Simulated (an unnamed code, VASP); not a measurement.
# TlCl in two plane-wave programs, part 2 of 2

One calculation is typed for both programs; each brings its own data sets. How far apart do they land? The structure shown is the end of the unnamed-code relaxation below.

VASP 6.6.1 and the unnamed code.

So far: The structure; the unnamed code: relaxation, HSE06.

## (3) VASP: single point, HSE06

Level of this step: HSE06; plane waves and PAW (Tl_d, Cl) (VASP).

The same cell, functional, mesh and smearing now go to VASP, with its own data sets.

Lines of VASP's logs that name or quote its potential files are left out.

The run reads the wave functions of an earlier VASP run, which isn't shown here.

INCAR reads:

```
SYSTEM = TlCl
PREC = Accurate
ENCUT = 400
EDIFF = 1E-06
NELM = 100
ISMEAR = 0
SIGMA = 0.02
LREAL = .FALSE.
ALGO = Normal
LHFCALC = .TRUE.
AEXX = 0.25
GGA = PE
HFSCREEN = 0.208
LASPH = .TRUE.
NBANDS = 16
PRECFOCK = Fast
LORBIT = 11
LWAVE = .FALSE.
LCHARG = .FALSE.
KPAR = 8
ISIF = 2
```

POSCAR reads:

```
TlCl
1.0
    3.8866981748      0.0000000000      0.0000000000
    0.0000000000      3.8866981748      0.0000000000
    0.0000000000      0.0000000000      3.8866981748
Tl Cl
1 1
Direct
    0.0000000000      0.0000000000      0.0000000000
    0.5000000000      0.5000000000      0.5000000000
```

KPOINTS reads:

```
Automatic mesh
0
Gamma
4 4 4
0 0 0
```

PAW data sets: Tl_d and Cl (PBE family, release 64).

The run is started by

```
> mpirun -np 8 vasp_std
```

Numbers of over 12 decimals in the logs are rounded to 6 here.

The log of the run:

```text
[banner, memory and clock lines left out]
running    8 mpi-ranks, on    1 nodes
 distrk:  each k-point on    1 cores,    8 groups
 distr:  one band on    1 cores,    1 groups

 POSCAR found type information on POSCAR TlCl
 POSCAR found :  2 types and       2 ions
|                                                                             |
|           W    W    AA    RRRRR   N    N  II  N    N   GGGG   !!!           |
|           W    W   A  A   R    R  NN   N  II  NN   N  G    G  !!!           |
|           W    W  A    A  R    R  N N  N  II  N N  N  G       !!!           |
|           W WW W  AAAAAA  RRRRR   N  N N  II  N  N N  G  GGG   !            |
|           WW  WW  A    A  R   R   N   NN  II  N   NN  G    G                |
|           W    W  A    A  R    R  N    N  II  N    N   GGGG   !!!           |
|                                                                             |
|     For optimal performance we recommend to set                             |
|       NCORE = 2 up to number-of-cores-per-socket                            |
|     NCORE specifies how many cores store one orbital (NPAR=cpu/NCORE).      |
|     This setting can greatly improve the performance of VASP for DFT.       |
|     The default, NCORE=1 might be grossly inefficient on modern             |
|     multi-core architectures or massively parallel machines. Do your        |
|     Unfortunately you need to use the default for GW and RPA                |
|     calculations (for HF NCORE is supported but not extensively tested      |
|     yet).                                                                   |
|                                                                             |

 LDA part: xc-table for (Slater+PW92), standard interpolation
 found WAVECAR, reading the header
 POSCAR, INCAR and KPOINTS ok, starting setup
 FFT: planning ... GRIDC
 FFT: planning ... GRID_SOFT
 FFT: planning ... GRID
 reading WAVECAR
 the WAVECAR file was read successfully
 initial charge from wavefunction
 entering main loop
       N       E                     dE             d eps       ncg     rms          rms(c)
DAV:   1    -0.717182123540E+01   -0.71718E+01   -0.30858E-01   320   0.424E+00    0.866E-01
DAV:   2    -0.717279651775E+01   -0.97528E-03   -0.27867E-02   336   0.854E-01    0.456E-01
DAV:   3    -0.717151477948E+01    0.12817E-02   -0.28925E-03   384   0.392E-01    0.235E-01
DAV:   4    -0.717133809644E+01    0.17668E-03   -0.51133E-04   344   0.165E-01    0.141E-01
DAV:   5    -0.717128402286E+01    0.54074E-04   -0.48003E-05   368   0.577E-02    0.814E-02
DAV:   6    -0.717126058596E+01    0.23437E-04   -0.11265E-05   376   0.279E-02    0.433E-02
DAV:   7    -0.717125267507E+01    0.79109E-05   -0.42946E-06   376   0.157E-02    0.226E-02
DAV:   8    -0.717125010487E+01    0.25702E-05   -0.14079E-06   304   0.910E-03    0.123E-02
DAV:   9    -0.717124934528E+01    0.75960E-06   -0.60324E-07   184   0.612E-03
   1 F= -.71712493E+01 E0= -.71712493E+01  d E =-.555629E-25
```

Hardware: 8 MPI ranks of Intel Xeon Platinum 8488C (Sapphire Rapids), shared host.

From OUTCAR (step 3):

```text
ion  position               nearest neighbor table
   1  0.000  0.000  0.000-   2 3.37   2 3.37   2 3.37   2 3.37   2 3.37   2 3.37   2 3.37   2 3.37

  LATTYP: Found a simple cubic cell.
 ALAT       =     3.8866981748

 Subroutine GETGRP returns: Found 48 space group operations
 (whereof 48 operations were pure point group operations)

The static configuration has the point symmetry O_h .

 Found     10 irreducible k-points:

   k-points           NKPTS =     10   k-points in BZ     NKDIM =     64   number of bands    NBANDS=     16

   dimension x,y,z NGX =    28 NGY =   28 NGZ =   28
   dimension x,y,z NGXF=    56 NGYF=   56 NGZF=   56

   ENCUT  =  400.0 eV  29.40 Ry    5.42 a.u.   6.34  6.34  6.34*2*pi/ulx,y,z

   NELECT =      20.0000    total number of electrons

 k-points in reciprocal lattice and weights: Automatic mesh
   0.00000000  0.00000000  0.00000000       0.016
   0.25000000  0.00000000  0.00000000       0.094
   0.50000000  0.00000000  0.00000000       0.047
   0.25000000  0.25000000  0.00000000       0.188
   0.50000000  0.25000000  0.00000000       0.188
   0.50000000  0.50000000  0.00000000       0.047
   0.25000000  0.25000000  0.25000000       0.125
   0.50000000  0.25000000  0.25000000       0.188
   0.50000000  0.50000000  0.25000000       0.094
   0.50000000  0.50000000  0.50000000       0.016

  exchange ACFDT corr.  =         0.00000000  see jH, gK, PRB 81, 115126

 average (electrostatic) potential at core
       1 -79.9300       2 -87.6332

 E-fermi :   1.8422

 k-point     1 :       0.0000    0.0000    0.0000
  band No.  band energies     occupation
    ...
      6      -9.1978      2.00000
      7      -2.8838      2.00000
      8       0.0216      2.00000
      9       0.0216      2.00000
     10       0.0216      2.00000
     11      10.5365      0.00000
     12      10.5365      0.00000
     13      10.5365      0.00000
     14      10.5726      0.00000
     15      10.5726      0.00000
    ...

 k-point     2 :       0.2500    0.0000    0.0000
  band No.  band energies     occupation
    ...
      6      -9.1947      2.00000
      7      -3.4327      2.00000
      8       0.2207      2.00000
      9       0.2207      2.00000
     10       0.6515      2.00000
     11       7.0253      0.00000
     12       9.9187      0.00000
     13       9.9187      0.00000
     14      10.9754      0.00000
     15      13.2516      0.00000
    ...

 k-point     3 :       0.5000    0.0000    0.0000
  band No.  band energies     occupation
    ...
      6      -9.1915      2.00000
      7      -3.9134      2.00000
      8       0.4341      2.00000
      9       0.4341      2.00000
     10       1.6999      2.00000
     11       4.6624      0.00000
     12       9.3071      0.00000
     13       9.3071      0.00000
     14      11.6426      0.00000
     15      14.1753      0.00000
    ...

  Total       -0.0340994     -0.0340994     -0.0340994      0.0000000      0.0000000      0.0000000
  in kB       -0.9304959     -0.9304959     -0.9304959      0.0000000      0.0000000      0.0000000
  external PRESSURE =      -0.9304959 kB  Pullay stress =       0.0000000 kB

  energy-cutoff  :      400.00
  volume of cell :       58.71
      direct lattice vectors                 reciprocal lattice vectors
     3.886698175  0.000000000  0.000000000     0.257287794  0.000000000  0.000000000
     0.000000000  3.886698175  0.000000000     0.000000000  0.257287794  0.000000000
     0.000000000  0.000000000  3.886698175     0.000000000  0.000000000  0.257287794

 POSITION                                       TOTAL-FORCE (eV/Angst)
 -----------------------------------------------------------------------------------
      0.00000      0.00000      0.00000         0.000000      0.000000      0.000000
      1.94335      1.94335      1.94335         0.000000      0.000000      0.000000
 -----------------------------------------------------------------------------------
    total drift:                               -0.000000     -0.000000     -0.000000

  FREE ENERGIE OF THE ION-ELECTRON SYSTEM (eV)
  ---------------------------------------------------
  free  energy   TOTEN  =        -7.1712493453 eV

  energy  without entropy=       -7.1712493453  energy(sigma->0) =       -7.17124935

 total charge
# of ion       s       p       d       tot
------------------------------------------
    1        1.343   0.092   9.689  11.124
    2        1.594   3.523   0.000   5.117
--------------------------------------------------
tot          2.936   3.615   9.689  16.241

[... 3 further parts left out ...]
```

The run ends at a pressure of -0.09 GPa.

## (4) Differences

Known differences besides the potentials themselves: exact exchange at q = 0 is treated differently, which shows on coarse meshes; VASP keeps PBE cores, the unnamed code makes them for the functional; the cutoff is 420 eV in the unnamed code and 400 eV in VASP; the unnamed code's pressure holds a Pulay correction, VASP's none; VASP takes a coarser grid for exact exchange (PRECFOCK = Fast). Total energies have different zeros and are not compared.

Compared:

| quantity | unnamed code | VASP | difference |
| --- | --- | --- | --- |
| pressure (GPa) | 0.00 | -0.09 | +0.09 |
| gap on the k mesh (eV) | 2.958 | 2.962 | -0.005 |

A gap on the mesh is an upper bound, since the band edges may lie between its points; neither run holds spin-orbit coupling, which can move the band edges of a compound of Tl.

## (5) Summary of results

```
difference in gap on the k mesh (single point, HSE06) : -0.0046 eV
```

**Reading.** The difference in gap on the k mesh is -0.0046 eV (single point, HSE06), within the 0.08 eV picked in this series as the mark of a large difference. 1 further pair of this series is not shown here. Such differences can come from data sets, numerical settings and the points named under the comparisons, not from the functional's error against experiment.

[Lines on the potential files, build, host, timing and source positions are cut from VASP's logs without a mark.]

[Logs are printed without paths, hosts, clocks, repeated set-up lines and the standing remarks that a program may print on its own settings, such as how far it seeks lower states.]

[Hosts, paths, dates, database ids (printed as entryN), source tags and the programs' standing remarks are cut or masked in the printed files.]

[VASP runs that did not converge can be left out without a line of their own.]
